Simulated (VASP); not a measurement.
# Ca3SbC (Pm-3m) in VASP: a series of runs

The runs below take Ca3SbC through single point, relaxation of cell and atoms, with PBEsol.

Program: VASP 6.6.1. These are calculated values, not measurements. Logs are shortened: lines on timing, memory, paths and dates and some standing lists are left out, and cuts for length are marked.

**1. The cell of the first run**

It takes space group Pm-3m (No. 221, cubic). Conventional cell: a = 5.707 Å, b = 5.707 Å, c = 5.707 Å, α = 90.00°, β = 90.00°, γ = 90.00°. Ca (site symmetry 4/mmm) has 2 Sb at 2.85 Å within 3.8 Å. Within 5.3 Å of C (site symmetry m-3m) lie 12 Ca at 4.04 Å and 8 Sb at 4.94 Å. Within 3.8 Å of Sb (site symmetry m-3m) lie 6 Ca at 2.85 Å.

**2. Single point, PBEsol**

INCAR reads:

```
SYSTEM = Ca3SbC
PREC = Accurate
ENCUT = 520
EDIFF = 1E-7
ISMEAR = 0
SIGMA = 0.1
LREAL = .FALSE.
LASPH = .TRUE.
NELM = 80
ALGO = Normal
ISIF = 2
LWAVE = .FALSE.
LCHARG = .FALSE.
GGA = PS
NBANDS = 28
```

KPOINTS reads:

```
Automatic mesh
0
G
  6 6 6
  0 0 0
```

POSCAR reads:

```
Ca3SbC
1.0
    5.7068783558      0.0000000000      0.0000000000
    0.0000000000      5.7068783558      0.0000000000
    0.0000000000      0.0000000000      5.7068783558
Ca C Sb
3 1 1
Direct
    0.0000000000      0.5000000000      0.5000000000
    0.5000000000      0.0000000000      0.5000000000
    0.5000000000      0.5000000000      0.0000000000
    0.0000000000      0.0000000000      0.0000000000
    0.5000000000      0.5000000000      0.5000000000
```

Potentials or basis: VASP PAW PBE potentials, release 64 (Ca_sv, C, Sb).

On the command line:

```
$ cat potpaw_PBE.64/Ca_sv/POTCAR potpaw_PBE.64/C/POTCAR potpaw_PBE.64/Sb/POTCAR > POTCAR
$ mpirun -np 1 vasp_std > vasp.out
```

OUTCAR:

```text
SYSTEM = Ca3SbC
   PREC = Accurate
   ENCUT = 520
   EDIFF = 1E-7
   ISMEAR = 0
   LREAL = .FALSE.
   LASPH = .TRUE.
   NELM = 80
   ISIF = 2
   GGA = PS

 ion  position               nearest neighbor table
   1  0.000  0.500  0.500-   5 2.85   5 2.85
   2  0.500  0.000  0.500-   5 2.85   5 2.85
   3  0.500  0.500  0.000-   5 2.85   5 2.85
   4  0.000  0.000  0.000-
   5  0.500  0.500  0.500-   1 2.85   2 2.85   3 2.85   3 2.85   2 2.85   1 2.85

  LATTYP: Found a simple cubic cell.
 ALAT       =     5.7068783558

  Lattice vectors:

 A1 = (   5.7068783558,   0.0000000000,   0.0000000000)
 A2 = (   0.0000000000,   5.7068783558,   0.0000000000)
 A3 = (   0.0000000000,   0.0000000000,   5.7068783558)

Analysis of symmetry for initial positions (statically):
=====================================================================
 Subroutine PRICEL returns:
 Original cell was already a primitive cell.

 Routine SETGRP: Setting up the symmetry group for a
 simple cubic supercell.

 Subroutine GETGRP returns: Found 48 space group operations
 (whereof 48 operations were pure point group operations)
 out of a pool of 48 trial point group operations.

The static configuration has the point symmetry O_h .

Analysis of symmetry for dynamics (positions and initial velocities):
=====================================================================
 Subroutine PRICEL returns:
 Original cell was already a primitive cell.

 Routine SETGRP: Setting up the symmetry group for a
 simple cubic supercell.

 Subroutine GETGRP returns: Found 48 space group operations
 (whereof 48 operations were pure point group operations)
 out of a pool of 48 trial point group operations.

The dynamic configuration has the point symmetry O_h .

 Subroutine INISYM returns: Found 48 space group operations
 (whereof 48 operations are pure point group operations),
 and found     1 'primitive' translations

----------------------------------------------------------------------------------------

                                     Primitive cell

  volume of cell :     185.8642

  direct lattice vectors                    reciprocal lattice vectors
     5.706878356  0.000000000  0.000000000     0.175227145  0.000000000  0.000000000
     0.000000000  5.706878356  0.000000000     0.000000000  0.175227145  0.000000000
     0.000000000  0.000000000  5.706878356     0.000000000  0.000000000  0.175227145

  length of vectors
     5.706878356  5.706878356  5.706878356     0.175227145  0.175227145  0.175227145

  position of ions in fractional coordinates (direct lattice)
     0.000000000  0.500000000  0.500000000
     0.500000000  0.000000000  0.500000000
     0.500000000  0.500000000  0.000000000
     0.000000000  0.000000000  0.000000000
     0.500000000  0.500000000  0.500000000

  ion indices of the primitive-cell ions
   primitive index   ion index
                 1           1
                 2           2
                 3           3
                 4           4
                 5           5

----------------------------------------------------------------------------------------

 KPOINTS: Automatic mesh

Automatic generation of k-mesh.
 Grid dimensions read from file:
 generate k-points for:    6    6    6

 Generating k-lattice:

  Cartesian coordinates                     Fractional coordinates (reciprocal lattice)
     0.029204524  0.000000000  0.000000000     0.166666667  0.000000000  0.000000000
     0.000000000  0.029204524  0.000000000     0.000000000  0.166666667  0.000000000
     0.000000000  0.000000000  0.029204524     0.000000000  0.000000000  0.166666667

  Length of vectors
     0.029204524  0.029204524  0.029204524

  Shift w.r.t. Gamma in fractional coordinates (k-lattice)
     0.000000000  0.000000000  0.000000000

 Subroutine IBZKPT returns following result:
 ===========================================

 Found     20 irreducible k-points:

 Following reciprocal coordinates:
            Coordinates               Weight
  0.000000  0.000000  0.000000      1.000000
  0.166667  0.000000  0.000000      6.000000
  0.333333  0.000000  0.000000      6.000000
  0.500000  0.000000  0.000000      3.000000
  0.166667  0.166667  0.000000     12.000000
  0.333333  0.166667  0.000000     24.000000
[... 12 lines left out ...]
  0.500000  0.500000  0.333333      6.000000
  0.500000  0.500000  0.500000      1.000000
   k-points           NKPTS =     20   k-points in BZ     NKDIM =     20   number of bands    NBANDS=     28
   number of dos      NEDOS =    301   number of ions     NIONS =      5
   total plane-waves  NPLWV =  74088
   dimension x,y,z NGX =    42 NGY =   42 NGZ =   42
   dimension x,y,z NGXF=    84 NGYF=   84 NGZF=   84
   ions per type =               3   1   1
   NGX,Y,Z   is equivalent  to a cutoff of  12.23, 12.23, 12.23 a.u.
   NGXF,Y,Z  is equivalent  to a cutoff of  24.47, 24.47, 24.47 a.u.
 SYSTEM =  Ca3SbC
   PREC   = accura    normal or accurate (medium, high low for compatibility)
   ISTART =      0    job   : 0-new  1-cont  2-samecut
   ICHARG =      2    charge: 1-file 2-atom 10-const
   ISPIN  =      1    spin polarized calculation?
   LNONCOLLINEAR =      F non collinear calculations
   LSORBIT =      F    spin-orbit coupling
   LASPH  =      T    aspherical Exc in radial PAW
   ENCUT  =  520.0 eV  38.22 Ry    6.18 a.u.  10.61 10.61 10.61*2*pi/ulx,y,z
   NELM   =     80;   NELMIN=  2; NELMDL= -5     # of ELM steps
   EDIFF  = 0.1E-06   stopping-criterion for ELM
   LREAL  =      F    real-space projection
   EDIFFG = 0.1E-05   stopping-criterion for IOM
   NSW    =      0    number of steps for IOM
   IBRION =     -1    ionic relax: 0-MD 1-quasi-New 2-CG
   NFREE  =      0    steps in history (QN), initial steepest desc. (CG)
   ISIF   =      2    stress and relaxation
   ISYM   =      2    0-nonsym 1-usesym 2-fastsym
   POTIM  = 0.5000    time-step for ionic-motion
   TEBEG  =    0.0;   TEEND  =   0.0 temperature during run
   PSTRESS=    0.0 pullay stress
   NELECT =      39.0000    total number of electrons
   NUPDOWN=      -1.0000    fix difference up-down
   EMIN   =  10.00;   EMAX   =-10.00  energy-range for DOS
   EFERMI =   0.00;   METHOD = LEGACY
   ISMEAR =     0;   SIGMA  =   0.10  broadening in eV -4-tet -1-fermi 0-gaus
   EFERMI_NEDOS =   21; number of points for ismear=-14 and -15
   IALGO  =     38    algorithm
   IMIX   =      4    mixing-type and parameters
     AMIX     =   0.40;   BMIX     =  1.00
     AMIX_MAG =   1.60;   BMIX_MAG =  1.00
  volume/ion in A,a.u.               =      37.17       250.85
  Fermi-wavevector in a.u.,A,eV,Ry     =   0.972817  1.838357 12.876181  0.946373
  Thomas-Fermi vector in A             =   2.103146
   LORBIT       =      0    0 simple, 1 ext, 2 COOP (PROOUT), +10 PAW based schemes
   GGA     = PS    functional components
   LHFCALC =     F    Hartree Fock is set to
   AEXX    =    0.0000 exact exchange contribution
   IVDW    =     0    specifies the selected vdW correction
   LEPSILON=     F    determine dielectric tensor
   LRPA    =     F    only Hartree local field effects (RPA)
 non-spin polarized calculation
 Gauss-broadening in eV      SIGMA  =   0.10
  energy-cutoff  :      520.00
  volume of cell :      185.86
 maximum number of plane-waves:      5056
   NGX = 21   NGY = 21   NGZ = 21

 number of electron      39.0000014 magnetization

 Free energy of the ion-electron system (eV)
  ---------------------------------------------------
  ext. energy  EPLUGINS =         0.00000000
  ---------------------------------------------------
  free energy    TOTEN  =       -15.78295643 eV

  energy without entropy =      -15.74138794  energy(sigma->0) =      -15.76217219

 E-fermi :   1.8048     XC(G=0):  -7.7427

 val. band max:        1.7729377687   @ k =   0.5000   0.1667   0.0000
 cond. band min:       1.8168727370   @ k =   0.3333   0.1667   0.0000
 fundamental gap:      0.0439349682
 Fermi energy:         1.8048139145

 k-point     1 :       0.0000    0.0000    0.0000
  band No.  band energies     occupation
      1     -39.8884      2.00000
      2     -39.8770      2.00000
      3     -39.8770      2.00000
      4     -21.0265      2.00000
      5     -21.0265      2.00000
      6     -21.0265      2.00000
[... 20 lines left out ...]
     27       4.7121      0.00000
     28       4.7121      0.00000

 k-point     2 :       0.1667    0.0000    0.0000
  band No.  band energies     occupation
      1     -39.8877      2.00000
      2     -39.8777      2.00000
      3     -39.8770      2.00000
      4     -21.0235      2.00000
      5     -21.0235      2.00000
      6     -21.0214      2.00000
[... 20 lines left out ...]
     27       4.7136      0.00000
     28       4.8569      0.00000

 k-point     3 :       0.3333    0.0000    0.0000
  band No.  band energies     occupation
      1     -39.8860      2.00000
      2     -39.8796      2.00000
      3     -39.8770      2.00000
      4     -21.0164      2.00000
      5     -21.0164      2.00000
      6     -21.0073      2.00000
[... 20 lines left out ...]
     27       4.6750      0.00000
     28       4.7192      0.00000

 k-point     4 :       0.5000    0.0000    0.0000
  band No.  band energies     occupation
      1     -39.8846      2.00000
      2     -39.8812      2.00000
      3     -39.8770      2.00000
      4     -21.0119      2.00000
      5     -21.0119      2.00000
      6     -20.9898      2.00000
[... 454 lines left out ...]
     27       4.3022      0.00000
     28       4.3975      0.00000

 k-point    19 :       0.5000    0.5000    0.3333
  band No.  band energies     occupation
      1     -39.8811      2.00000
      2     -39.8811      2.00000
      3     -39.8811      2.00000
      4     -21.0881      2.00000
      5     -21.0120      2.00000
      6     -21.0082      2.00000
[... 20 lines left out ...]
     27       4.1871      0.00000
     28       4.5966      0.00000

 k-point    20 :       0.5000    0.5000    0.5000
  band No.  band energies     occupation
      1     -39.8811      2.00000
      2     -39.8811      2.00000
      3     -39.8811      2.00000
      4     -21.0980      2.00000
      5     -21.0120      2.00000
      6     -21.0120      2.00000
[... 20 lines left out ...]
     27       4.1024      0.00000
     28       4.7876      0.00000

------------------------ aborting loop because EDIFF is reached ----------------------------------------

  FORCE on cell =-STRESS in cart. coord.  units (eV):
  Direction    XX          YY          ZZ          XY          YZ          ZX
  --------------------------------------------------------------------------------------
  -------------------------------------------------------------------------------------
  Total        0.1448251      0.1448251      0.1448251     -0.0000000     -0.0000000      0.0000000
  in kB        1.2484135      1.2484135      1.2484135     -0.0000000     -0.0000000      0.0000000
  external PRESSURE =       1.2484135 kB  Pullay stress =       0.0000000 kB

 VOLUME and BASIS-vectors are now :
 -----------------------------------------------------------------------------
  energy-cutoff  :      520.00
  volume of cell :      185.86
      direct lattice vectors                 reciprocal lattice vectors
     5.706878356  0.000000000  0.000000000     0.175227145  0.000000000  0.000000000
     0.000000000  5.706878356  0.000000000     0.000000000  0.175227145  0.000000000
     0.000000000  0.000000000  5.706878356     0.000000000  0.000000000  0.175227145

 POSITION                                       TOTAL-FORCE (eV/Angst)
 -----------------------------------------------------------------------------------
      0.00000      2.85344      2.85344         0.000000      0.000000      0.000000
      2.85344      0.00000      2.85344         0.000000      0.000000      0.000000
      2.85344      2.85344      0.00000         0.000000      0.000000      0.000000
      0.00000      0.00000      0.00000         0.000000      0.000000      0.000000
      2.85344      2.85344      2.85344         0.000000      0.000000      0.000000
 -----------------------------------------------------------------------------------
    total drift:                                0.000000     -0.000000      0.000000

  FREE ENERGIE OF THE ION-ELECTRON SYSTEM (eV)
  ---------------------------------------------------
  free  energy   TOTEN  =       -15.7829564341 eV

  energy  without entropy=      -15.7413879423  energy(sigma->0) =      -15.76217219
```

Run time: 61 s. Hardware: 1 thread of Oxide Virtual Turin-like, shared host; peak memory 0.28 GiB.

What came out:

| Property | Result |
| --- | --- |
| Free energy | -15.7830 eV |
| Pressure | 0.1 GPa |
| Band gap on the k mesh | zero (an odd number of electrons rules out a gap without spin polarisation) |

Caveat: the PAW data sets were made with another functional, which shifts forces and pressure a little; spin-orbit coupling is left out, which moves the levels of the heavy elements.

**3. Relaxation of cell and atoms, PBEsol**

This run uses another cell than the first one, of 36.79 Å³/atom.

INCAR reads:

```
SYSTEM = Ca3SbC
PREC     = Accurate       ! precision mode
ENCUT    = 600            ! plane-wave cutoff, eV
EDIFF    = 1E-6           ! SCF threshold, eV
ISMEAR   = 0              ! smearing method
SIGMA    = 0.1            ! smearing width, eV
LREAL    = .FALSE.        ! projectors in reciprocal space
LASPH    = .TRUE.         ! aspherical terms in the spheres
NELM     = 60             ! most SCF steps
ALGO     = Fast           ! electronic algorithm
ISIF     = 3              ! what is computed and relaxed
LWAVE    = .FALSE.        ! write WAVECAR
LCHARG   = .FALSE.        ! write CHGCAR
GGA      = PS             ! functional
IBRION   = 2              ! ionic algorithm
NSW      = 80             ! ionic steps
EDIFFG   = -0.01          ! ionic threshold
```

KPOINTS is that of step 2.

Changes to POSCAR since step 2:

```diff
@@ -2,5 +2,5 @@
 1.0
-    5.7068783558      0.0000000000      0.0000000000
-    0.0000000000      5.7068783558      0.0000000000
-    0.0000000000      0.0000000000      5.7068783558
+    5.6872039102      0.0000000000      0.0000000000
+    0.0000000000      5.6872039102      0.0000000000
+    0.0000000000      0.0000000000      5.6872039102
 Ca C Sb
```

Potentials or basis: VASP PAW PBE potentials, release 64 (Ca_sv, C, Sb).

On the command line:

```
$ cat potpaw_PBE.64/Ca_sv/POTCAR potpaw_PBE.64/C/POTCAR potpaw_PBE.64/Sb/POTCAR > POTCAR
$ mpirun -np 1 vasp_std > vasp.out
```

OUTCAR:

```text
SYSTEM = Ca3SbC
   PREC = Accurate
   ENCUT = 600
   EDIFF = 1E-6
   ISMEAR = 0
   LREAL = .FALSE.
   LASPH = .TRUE.
   NELM = 60
   ISIF = 3
   GGA = PS
   IBRION = 2
   NSW = 80
   EDIFFG = -0.01

 ion  position               nearest neighbor table
   1  0.000  0.500  0.500-   5 2.84   5 2.84
   2  0.500  0.000  0.500-   5 2.84   5 2.84
   3  0.500  0.500  0.000-   5 2.84   5 2.84
   4  0.000  0.000  0.000-
[... 770 lines left out ...]
  -------------------------------------------------------------------------------------
  Total        0.0454861      0.0454861      0.0454861      0.0000000      0.0000000     -0.0000000
  in kB        0.3906378      0.3906378      0.3906378      0.0000000      0.0000000     -0.0000000
  external PRESSURE =       0.3906378 kB  Pullay stress =       0.0000000 kB

 VOLUME and BASIS-vectors are now :
 -----------------------------------------------------------------------------
  energy-cutoff  :      600.00
  volume of cell :      186.56
      direct lattice vectors                 reciprocal lattice vectors
     5.713974275 -0.000000000 -0.000000000     0.175009538  0.000000000 -0.000000000
    -0.000000000  5.713974275 -0.000000000     0.000000000  0.175009538 -0.000000000
     0.000000000  0.000000000  5.713974275     0.000000000  0.000000000  0.175009538

 POSITION                                       TOTAL-FORCE (eV/Angst)
 -----------------------------------------------------------------------------------
     -0.00000      2.85699      2.85699         0.000000      0.000000      0.000000
      2.85699      0.00000      2.85699         0.000000      0.000000      0.000000
      2.85699      2.85699     -0.00000        -0.000000     -0.000000      0.000000
      0.00000      0.00000      0.00000         0.000000     -0.000000      0.000000
      2.85699      2.85699      2.85699        -0.000000     -0.000000      0.000000
 -----------------------------------------------------------------------------------
    total drift:                                0.000000      0.000000     -0.000000

  FREE ENERGIE OF THE ION-ELECTRON SYSTEM (eV)
  ---------------------------------------------------
  free  energy   TOTEN  =       -15.7839493710 eV

  energy  without entropy=      -15.7423417962  energy(sigma->0) =      -15.76314558

 reached required accuracy - stopping structural energy minimisation
```

CONTCAR:

```text
Ca3SbC
   1.00000000000000
     5.7139742750687024   -0.0000000000000000   -0.0000000000000000
    -0.0000000000000000    5.7139742750687024   -0.0000000000000000
     0.0000000000000000    0.0000000000000000    5.7139742750687024
  Ca              C               Sb
     3     1     1
Direct
     0.0000000000000000    0.5000000000000000    0.5000000000000000
     0.5000000000000000    0.0000000000000000    0.5000000000000000
     0.5000000000000000    0.5000000000000000    0.0000000000000000
     0.0000000000000000    0.0000000000000000    0.0000000000000000
     0.5000000000000000    0.5000000000000000    0.5000000000000000

  0.00000000E+00  0.00000000E+00  0.00000000E+00
  0.00000000E+00  0.00000000E+00  0.00000000E+00
  0.00000000E+00  0.00000000E+00  0.00000000E+00
  0.00000000E+00  0.00000000E+00  0.00000000E+00
  0.00000000E+00  0.00000000E+00  0.00000000E+00
```

Run time: 2.8 min. Hardware: 1 thread of Oxide Virtual Turin-like, shared host; peak memory 0.37 GiB.

What came out:

| Property | Result |
| --- | --- |
| Free energy | -15.7839 eV |
| Relaxed volume | 37.31 Å³/atom |
| Relaxed cell | a = 5.714 Å, b = 5.714 Å, c = 5.714 Å, α = 90.00°, β = 90.00°, γ = 90.00° |
| Space group after relaxing (to 0.1 Å) | Pm-3m (No. 221) |
| Energy gained by relaxing | 0.7 meV/atom |
| Ionic steps | 2 |
| Pressure after relaxing | 0.0 GPa |
| Band gap on the k mesh | zero (an odd number of electrons rules out a gap without spin polarisation) |

The path:
| step | energy change (eV) | largest force (eV/Å) | pressure (GPa) | volume (Å³) |
| --- | --- | --- | --- | --- |
| 1 | 0.0000 | 0.0000 | 0.42 | 183.95 |
| 2 | -0.0037 | 0.0000 | 0.04 | 186.56 |

Final structure:
```
Ca C Sb
1.0
     5.71397    0.00000    0.00000
     0.00000    5.71397    0.00000
     0.00000    0.00000    5.71397
Ca C Sb
3 1 1
Direct
  0.00000 0.50000 0.50000
  0.50000 0.00000 0.50000
  0.50000 0.50000 0.00000
  0.00000 0.00000 0.00000
  0.50000 0.50000 0.50000
```

Levels at points of the mesh, in eV from the Fermi level:
| k point | band 16 | band 17 | band 18 | band 19 | band 20 | band 21 | band 22 | band 23 |
| --- | --- | --- | --- | --- | --- | --- | --- | --- |
| (0.00, 0.00, 0.00) | -1.83 | -1.83 | -0.46 | 0.46 | 0.46 | 0.47 | 0.86 | 0.86 |
| (0.50, 0.00, 0.00) | -1.94 | -1.94 | -1.05 | -0.06 | -0.06 | 1.00 | 1.02 | 1.84 |
| (0.50, 0.50, 0.00) | -3.35 | -2.10 | -0.32 | -0.32 | 0.05 | 1.12 | 1.48 | 1.49 |
| (0.50, 0.50, 0.50) | -3.35 | -3.35 | -0.49 | -0.49 | -0.49 | 1.73 | 1.94 | 1.97 |

Caveat: the PAW data sets were made with another functional, which shifts forces and pressure a little; spin-orbit coupling is left out, which moves the levels of the heavy elements. Zero-point motion and thermal expansion aren't in these numbers.

The gap in the log of VASP goes by the Fermi energy; the results here count the filled bands.